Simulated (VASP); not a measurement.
## BaCo2As2: input slips in a relaxation and what they do

Some relaxations of BaCo2As2 get a fault in the input on purpose. Which of them show, and how? The starting structure is a computed structure from the Materials Project. The first relaxation on each setting starts from this cell expanded by 3 % in volume.

Calculated with VASP 6.6.1; Kohn-Sham DFT with plane waves and PAW; PBEsol.

## 1. Starting point

The structure is tetragonal, space group I4/mmm (No. 139). Conventional cell: a = 4.002 Å, b = 4.002 Å, c = 12.391 Å, α = 90.00°, β = 90.00°, γ = 90.00°. Nearest to Ba lie 8 As at 3.43 Å and 8 Co at 3.69 Å. Nearest to As lie 4 Co at 2.31 Å and 4 Ba at 3.43 Å. Nearest to Co lie 4 As at 2.31 Å and 4 Co at 2.83 Å and 4 Ba at 3.69 Å. Farther neighbours are not listed.

As a file:

```
Ba As Co
1.0
     0.00000   -4.00194    0.00000
    -4.00194    0.00000    0.00000
     2.00097   -2.00097   -6.19561
Ba As Co
1 2 2
Direct
  0.00000 0.00000 0.00000
  0.34292 0.65708 0.31416
  0.65708 0.34292 0.68584
  0.25000 0.25000 0.50000
  0.75000 0.75000 0.50000
```

## 2. Reference relaxation

This run starts from the cell of an earlier relaxation, which isn't shown; the restart sets up the plane waves anew.

File INCAR:

```
SYSTEM = BaCo2As2
PREC = Accurate
ENCUT = 450
EDIFF = 1E-06
NELM = 100
ISMEAR = 1
SIGMA = 0.15
LREAL = .FALSE.
ALGO = Normal
GGA = PS
NBANDS = 30
ISPIN = 2
MAGMOM = 0 0 0 2 2
LASPH = .TRUE.
LMAXMIX = 4
LORBIT = 11
LWAVE = .FALSE.
LCHARG = .FALSE.
KPAR = 8
IBRION = 2
NSW = 50
ISIF = 3
EDIFFG = -0.006
```

File POSCAR:

```
BaCo2As2
1.0
    0.0000000000     -3.8994895191      0.0000000000
   -3.8994895191      0.0000000000      0.0000000000
    1.9497447595     -1.9497447595     -6.2579961803
Ba As Co
1 2 2
Direct
    0.0000000000      0.0000000000      0.0000000000
    0.3472989482      0.6527010518      0.3054021036
    0.6527010518      0.3472989482      0.6945978964
    0.2500000000      0.2500000000      0.5000000000
    0.7500000000      0.7500000000      0.5000000000
```

File KPOINTS:

```
Automatic mesh
0
Gamma
8 8 8
0 0 0
```

The projector-augmented-wave data sets are Ba_sv, As and Co (PBE family, release 64).

The run is started by

```console
> mpirun -np 8 vasp_std
```

What it wrote:

```text
[banner, memory and clock lines left out]
running    8 mpi-ranks, on    1 nodes
 distrk:  each k-point on    1 cores,    8 groups
 distr:  one band on    1 cores,    1 groups

 POSCAR found type information on POSCAR BaAsCo
 POSCAR found :  3 types and       5 ions
|                                                                             |
|           W    W    AA    RRRRR   N    N  II  N    N   GGGG   !!!           |
|           W    W   A  A   R    R  NN   N  II  NN   N  G    G  !!!           |
|           W    W  A    A  R    R  N N  N  II  N N  N  G       !!!           |
|           W WW W  AAAAAA  RRRRR   N  N N  II  N  N N  G  GGG   !            |
|           WW  WW  A    A  R   R   N   NN  II  N   NN  G    G                |
|           W    W  A    A  R    R  N    N  II  N    N   GGGG   !!!           |
|                                                                             |
|     For optimal performance we recommend to set                             |
|       NCORE = 2 up to number-of-cores-per-socket                            |
|     NCORE specifies how many cores store one orbital (NPAR=cpu/NCORE).      |
|     This setting can greatly improve the performance of VASP for DFT.       |
|     The default, NCORE=1 might be grossly inefficient on modern             |
|     multi-core architectures or massively parallel machines. Do your        |
|     Unfortunately you need to use the default for GW and RPA                |
|     calculations (for HF NCORE is supported but not extensively tested      |
|     yet).                                                                   |
|                                                                             |

|                                                                             |
|               ----> ADVICE to this user running VASP <----                  |
|                                                                             |
|     You enforced a specific xc type in the INCAR file but a different       |
|     [... a line on the potential file left out ...]
|     I HOPE YOU KNOW WHAT YOU ARE DOING!                                     |
|                                                                             |

 LDA part: xc-table for (Slater+PW92), standard interpolation
 POSCAR, INCAR and KPOINTS ok, starting setup
 FFT: planning ... GRIDC
 FFT: planning ... GRID_SOFT
 FFT: planning ... GRID
 WAVECAR not read
 entering main loop
       N       E                     dE             d eps       ncg     rms          rms(c)
DAV:   1     0.259354020636E+03    0.25935E+03   -0.14775E+04  7080   0.114E+03
DAV:   2    -0.119853207839E+02   -0.27134E+03   -0.25648E+03  7366   0.277E+02
DAV:   3    -0.336654637410E+02   -0.21680E+02   -0.20999E+02  8724   0.913E+01
DAV:   4    -0.343890891621E+02   -0.72363E+00   -0.71855E+00  9958   0.155E+01
DAV:   5    -0.344073704078E+02   -0.18281E-01   -0.18272E-01  9082   0.227E+00    0.212E+01
DAV:   6    -0.507358564297E+02   -0.16328E+02   -0.97497E+01  8818   0.127E+02    0.409E+01
DAV:   7    -0.313288638448E+02    0.19407E+02   -0.35902E+01  8864   0.898E+01    0.678E+00
DAV:   8    -0.310793606745E+02    0.24950E+00   -0.52513E+00 10958   0.185E+01    0.341E+00
DAV:   9    -0.310609362502E+02    0.18424E-01   -0.51750E-01  9924   0.583E+00    0.124E+00
DAV:  10    -0.310644831983E+02   -0.35469E-02   -0.52277E-02  8858   0.129E+00    0.561E-01
DAV:  11    -0.310644750797E+02    0.81186E-05   -0.43282E-03  9720   0.519E-01    0.388E-01
DAV:  12    -0.310645040735E+02   -0.28994E-04   -0.12767E-03  9208   0.255E-01    0.181E-01
DAV:  13    -0.310645973355E+02   -0.93262E-04   -0.36217E-04 10290   0.174E-01    0.614E-02
DAV:  14    -0.310646113290E+02   -0.13994E-04   -0.49241E-05  8678   0.453E-02    0.316E-02
DAV:  15    -0.310646123782E+02   -0.10492E-05   -0.53663E-06  9154   0.152E-02    0.173E-02
DAV:  16    -0.310646120767E+02    0.30152E-06   -0.11704E-06  6152   0.109E-02
   1 F= -.31064612E+02 E0= -.31065789E+02  d E =-.310646E+02  mag=     0.9433
 curvature:   0.00 expect dE= 0.000E+00 dE for cont linesearch  0.000E+00
 trial: gam= 0.00000 g(F)=  0.443E-06 g(S)=  0.490E-05 ort = 0.000E+00 (trialstep = 0.100E+01)
 search vector abs. value=  0.534E-05
 reached required accuracy - stopping structural energy minimisation
```

Wall time 23 s (8 MPI ranks of AMD EPYC 9R45, shared host); peak memory 3 GiB.

The logs omit lines about the potential files and the build; timing stands in the text.

OUTCAR, selected parts (step 2):

```text
ion  position               nearest neighbor table
   1  0.000  0.000  0.000-   2 3.35   3 3.35   3 3.35   2 3.35   3 3.35   2 3.35   2 3.35   3 3.35
                             5 3.69   4 3.69   5 3.69   4 3.69   4 3.69   5 3.69   5 3.69   4 3.69
   2  0.347  0.653  0.305-   4 2.30   5 2.30   4 2.30   5 2.30   1 3.35   1 3.35   1 3.35   1 3.35

  LATTYP: Found a body centered tetragonal cell.
 ALAT       =     3.8994895191
 C/A-ratio  =     3.2096489295

 Subroutine GETGRP returns: Found 16 space group operations
 (whereof 16 operations were pure point group operations)

The static configuration has the point symmetry D_4h.

 Found     59 irreducible k-points:

   k-points           NKPTS =     59   k-points in BZ     NKDIM =     59   number of bands    NBANDS=     30

   dimension x,y,z NGX =    28 NGY =   28 NGZ =   48
   dimension x,y,z NGXF=    56 NGYF=   56 NGZF=   96

   ENCUT  =  450.0 eV  33.07 Ry    5.75 a.u.   6.74  6.74 11.83*2*pi/ulx,y,z

   NELECT =      38.0000    total number of electrons

 k-points in reciprocal lattice and weights: Automatic mesh
   0.00000000  0.00000000  0.00000000       0.002
   0.12500000  0.00000000  0.00000000       0.016
   0.25000000  0.00000000  0.00000000       0.016
   0.37500000  0.00000000  0.00000000       0.016
   0.50000000  0.00000000  0.00000000       0.008
   0.12500000  0.12500000  0.00000000       0.008
   0.25000000  0.12500000  0.00000000       0.031
   0.37500000  0.12500000  0.00000000       0.031
   0.50000000  0.12500000  0.00000000       0.031
[...]
-0.12500000  0.12500000  0.37500000       0.008
   0.00000000  0.00000000  0.50000000       0.002

 average (electrostatic) potential at core
       1 -33.7094       2 -48.1996       3 -48.1996       4 -81.9977       5 -81.9977

 E-fermi :   6.1919

 spin component 1
 k-point     1 :       0.0000    0.0000    0.0000
  band No.  band energies     occupation
    ...
     15       4.7012      1.00000
     16       5.1696      1.00000
     17       5.4061      1.00000
     18       5.4061      1.00000
     19       5.5701      1.00000
     20       6.2753      0.10075
     21       8.5295     -0.00000
     22       8.5295     -0.00000
     23       8.7771     -0.00000
     24       9.4077      0.00000
    ...

 k-point     2 :       0.1250    0.0000    0.0000
  band No.  band energies     occupation
    ...
     15       4.7394      1.00000
     16       5.0917      1.00000
     17       5.1785      1.00000
     18       5.2326      1.00000
     19       5.8476      1.00275
     20       6.3272     -0.01177
     21       8.0441     -0.00000
     22       8.2427     -0.00000
     23       8.5056     -0.00000
     24       9.7647      0.00000
    ...

 k-point     3 :       0.2500    0.0000    0.0000
  band No.  band energies     occupation
    ...
     15       4.8263      1.00000
     16       4.8683      1.00000
     17       4.8809      1.00000
     18       5.0167      1.00000
     19       6.1003      0.92476
     20       6.3050      0.02262
     21       7.7251     -0.00000
     22       7.8476     -0.00000
     23       8.5158     -0.00000
     24       9.6030      0.00000
    ...

 k-point     4 :       0.3750    0.0000    0.0000
  band No.  band energies     occupation
    ...
     15       4.5101      1.00000
     16       4.5824      1.00000
     17       4.7489      1.00000
     18       4.9380      1.00000
     19       6.1021      0.91951
     20       6.7338     -0.00000
     21       7.3763     -0.00000
     22       7.4892     -0.00000
     23       8.5474     -0.00000
     24       9.5089      0.00000
    ...

 k-point     5 :       0.5000    0.0000    0.0000
  band No.  band energies     occupation
    ...
     14       4.1395      1.00000
     15       4.3784      1.00000
     16       4.4242      1.00000
     17       4.7475      1.00000
     18       4.7982      1.00000
     19       6.4649     -0.01367
     20       6.7939     -0.00000
     21       6.9306     -0.00000
     22       7.6650     -0.00000
     23       8.3194     -0.00000
    ...

 k-point     6 :       0.1250    0.1250    0.0000
  band No.  band energies     occupation
    ...
     15       4.7628      1.00000
     16       5.0292      1.00000
     17       5.0466      1.00000
     18       5.1659      1.00000
     19       5.8388      1.00217
     20       6.4250     -0.02519
     21       7.3872     -0.00000
     22       8.3805     -0.00000
     23       8.7431     -0.00000
     24       9.7794      0.00000
    ...

  Total        0.0122358      0.0122358      0.0144233      0.0000000     -0.0000000      0.0000000
  in kB        0.2060115      0.2060115      0.2428431      0.0000000     -0.0000000      0.0000000
  external PRESSURE =       0.2182887 kB  Pullay stress =       0.0000000 kB

  energy-cutoff  :      450.00
  volume of cell :       95.16
      direct lattice vectors                 reciprocal lattice vectors
     0.000000000 -3.899489519  0.000000000     0.000000000 -0.256443823  0.079897780
    -3.899489519  0.000000000  0.000000000    -0.256443823  0.000000000 -0.079897780
     1.949744759 -1.949744759 -6.257996180     0.000000000  0.000000000 -0.159795559

 POSITION                                       TOTAL-FORCE (eV/Angst)
 -----------------------------------------------------------------------------------
      0.00000      0.00000      0.00000         0.000000     -0.000000      0.000000
     -1.94974     -1.94974     -1.91121         0.000000     -0.000000      0.002142
     -0.00000     -3.89949     -4.34679        -0.000000      0.000000     -0.002142
     -0.00000     -1.94974     -3.12900        -0.000000      0.000000      0.000000
     -1.94974     -3.89949     -3.12900         0.000000     -0.000000      0.000000
 -----------------------------------------------------------------------------------
    total drift:                               -0.000000     -0.000000     -0.000000

  FREE ENERGIE OF THE ION-ELECTRON SYSTEM (eV)
  ---------------------------------------------------
  free  energy   TOTEN  =       -31.0646120767 eV

  energy  without entropy=      -31.0681422729  energy(sigma->0) =      -31.06578881

 reached required accuracy - stopping structural energy minimisation

 total charge
# of ion       s       p       d       tot
------------------------------------------
    1        2.007   5.575   0.396   7.978
    2        1.213   1.581   0.084   2.878
    3        1.213   1.581   0.084   2.878
    4        0.429   0.499   7.470   8.398
    5        0.429   0.499   7.470   8.398
--------------------------------------------------
tot          5.290   9.736  15.505  30.531

 magnetization (x)
# of ion       s       p       d       tot
------------------------------------------
    1        0.002   0.000   0.019   0.021
    2        0.001   0.001  -0.001   0.001
    3        0.001   0.001  -0.001   0.001
    4        0.007   0.001   0.431   0.439
    5        0.007   0.001   0.431   0.439
--------------------------------------------------
tot          0.018   0.003   0.879   0.900

[... 6 further parts left out ...]
```

CONTCAR:

```
BaCo2As2
   1.00000000000000
     0.0000000000000000   -3.8994895190999999    0.0000000000000000
    -3.8994895190999999    0.0000000000000000    0.0000000000000000
     1.9497447594999999   -1.9497447594999999   -6.2579961803000002
  Ba              As              Co
     1     2     2
Direct
     0.0000000000000000    0.0000000000000000    0.0000000000000000
     0.3472989481999988    0.6527010518000012    0.3054021036000023
     0.6527010518000012    0.3472989481999988    0.6945978963999977
     0.2500000000000000    0.2500000000000000    0.5000000000000000
     0.7500000000000000    0.7500000000000000    0.5000000000000000
```

The PAW data sets were made with PBE, which is usual practice but a small mismatch for other functionals. The run keeps the 16 symmetry operations of its start, so it cannot find a distortion of lower symmetry.

The reference relaxation ends at 19.032 Å³ an atom.

## 3. Relaxation with a loose electronic threshold

A slip made on purpose: a loose electronic threshold. Against step 2 the input has EDIFF = 0.01 (also changed: NELM and NSW).

Edit INCAR of step 2 so:

```diff
@@ -3,4 +3,4 @@
 ENCUT = 450
-EDIFF = 1E-06
-NELM = 100
+EDIFF = 0.01
+NELM = 60
 ISMEAR = 1
@@ -20,3 +20,3 @@
 IBRION = 2
-NSW = 50
+NSW = 30
 ISIF = 3
```

File POSCAR:

```
BaCo2As2
1.0
    0.0000000000     -4.0415613889      0.0000000000
   -4.0415613889      0.0000000000      0.0000000000
    2.0207806944     -2.0207806944     -6.2569522468
Ba As Co
1 2 2
Direct
    0.0000000000      0.0000000000      0.0000000000
    0.3429181200      0.6570818800      0.3141637600
    0.6570818800      0.3429181200      0.6858362400
    0.2500000000      0.2500000000      0.5000000000
    0.7500000000      0.7500000000      0.5000000000
```

KPOINTS is that of step 2.

The run is started by

```console
> mpirun -np 8 vasp_std
```

What it wrote:

```text
[banner, memory and clock lines left out]
running    8 mpi-ranks, on    1 nodes
[...]
[... a notice as in an earlier step ...]

 [... a notice as in an earlier step ...]

 LDA part: xc-table for (Slater+PW92), standard interpolation
 POSCAR, INCAR and KPOINTS ok, starting setup
[...]
entering main loop
       N       E                     dE             d eps       ncg     rms          rms(c)
DAV:   1     0.254877097220E+03    0.25488E+03   -0.14636E+04  7080   0.112E+03
DAV:   2    -0.119136926317E+02   -0.26679E+03   -0.25236E+03  7300   0.270E+02
DAV:   3    -0.333523411527E+02   -0.21439E+02   -0.20744E+02  8812   0.896E+01
DAV:   4    -0.340569333340E+02   -0.70459E+00   -0.69961E+00  9764   0.152E+01
[...]
DAV:   8    -0.309587418248E+02    0.28440E+00   -0.49208E+00 10888   0.176E+01    0.295E+00
DAV:   9    -0.309318209817E+02    0.26921E-01   -0.48444E-01  9674   0.561E+00    0.117E+00
DAV:  10    -0.309363154497E+02   -0.44945E-02   -0.57342E-02  8702   0.151E+00
[...]
2 F= -.30979146E+02 E0= -.30980255E+02  d E =-.428302E-01  mag=     1.0089
   3 F= -.31030400E+02 E0= -.31030827E+02  d E =-.940843E-01  mag=     1.1249
   5 F= -.31003961E+02 E0= -.31004068E+02  d E =-.676453E-01  mag=     1.1872
   7 F= -.30957074E+02 E0= -.30957151E+02  d E =-.207588E-01  mag=     1.2161
   9 F= -.30966983E+02 E0= -.30966997E+02  d E =-.306680E-01  mag=     1.2138
  11 F= -.30960764E+02 E0= -.30960779E+02  d E =-.244490E-01  mag=     1.2136
  13 F= -.30971976E+02 E0= -.30972116E+02  d E =-.107981E-01  mag=     1.1965
  15 F= -.30995826E+02 E0= -.30996516E+02  d E =-.346485E-01  mag=     0.8939
  17 F= -.30993639E+02 E0= -.30994624E+02  d E =-.324608E-01  mag=     1.0459
  19 F= -.30999526E+02 E0= -.31001101E+02  d E =-.383486E-01  mag=     0.9932
  21 F= -.31024753E+02 E0= -.31026036E+02  d E =-.244795E-01  mag=     0.9136
  23 F= -.31045315E+02 E0= -.31045819E+02  d E =-.450420E-01  mag=     0.7800
  25 F= -.31029968E+02 E0= -.31031386E+02  d E =-.296953E-01  mag=     0.9252
  27 F= -.31029492E+02 E0= -.31030922E+02  d E =-.292189E-01  mag=     0.9349
  29 F= -.30957419E+02 E0= -.30958925E+02  d E =0.720729E-01  mag=     0.9669
  30 F= -.31000603E+02 E0= -.31001831E+02  d E =0.288892E-01  mag=     0.9189
[...]
opt :   0.2690  next Energy=   -31.022619 (dE= 0.687E-02)
```

It took 3.2 min on 8 MPI ranks; peak memory 3.4 GiB.

OUTCAR, selected parts (step 3):

```text
  Total       -6.0751994     -6.0751994     -6.8160553      0.0000000      0.0000000     -0.0000000
  in kB      -97.0791266    -97.0791266   -108.9176909      0.0000000      0.0000000     -0.0000000
  external PRESSURE =    -101.0253147 kB  Pullay stress =       0.0000000 kB

 POSITION                                       TOTAL-FORCE (eV/Angst)
 -----------------------------------------------------------------------------------
     -0.00000     -0.00000     -0.00000         0.000000     -0.000000      0.000000
     -1.96596     -1.96596     -2.01892         0.000000     -0.000000      0.032042
     -0.00000     -3.93192     -4.46648        -0.000000      0.000000     -0.032042
     -0.00000     -1.96596     -3.24270         0.000000      0.000000      0.000000
     -1.96596     -3.93192     -3.24270        -0.000000     -0.000000      0.000000
 -----------------------------------------------------------------------------------
    total drift:                                0.000000     -0.000000     -0.000000

  FREE ENERGIE OF THE ION-ELECTRON SYSTEM (eV)
  ---------------------------------------------------
  free  energy   TOTEN  =       -31.0006028705 eV

  energy  without entropy=      -31.0042883230  energy(sigma->0) =      -31.00183135

 magnetization (x)
# of ion       s       p       d       tot
------------------------------------------
    1        0.002  -0.000   0.019   0.021
    2        0.001  -0.000  -0.001  -0.001
    3        0.001  -0.000  -0.001  -0.001
    4        0.007  -0.000   0.426   0.432
    5        0.007  -0.000   0.426   0.432
--------------------------------------------------
tot          0.016  -0.001   0.869   0.884

[... 1 part as in an earlier step ...]

[... 2 further parts left out ...]
[key lines of the parts left out:]
E-fermi :   5.7951
```

Logs of long relaxations may skip ionic steps without a mark.

The relaxation used up its 30 ionic steps (NSW) before forces and stress met EDIFFG.

[end of part 1 of 2]

[Lines on the potential files, build, host, timing and source positions are cut from VASP's logs without a mark.]

[Logs are printed without paths, hosts, clocks, repeated set-up lines and the standing remarks that a program may print on its own settings, such as how far it seeks lower states.]

[Hosts, paths, dates, database ids (printed as entryN), source tags and the programs' standing remarks are cut or masked in the printed files.]
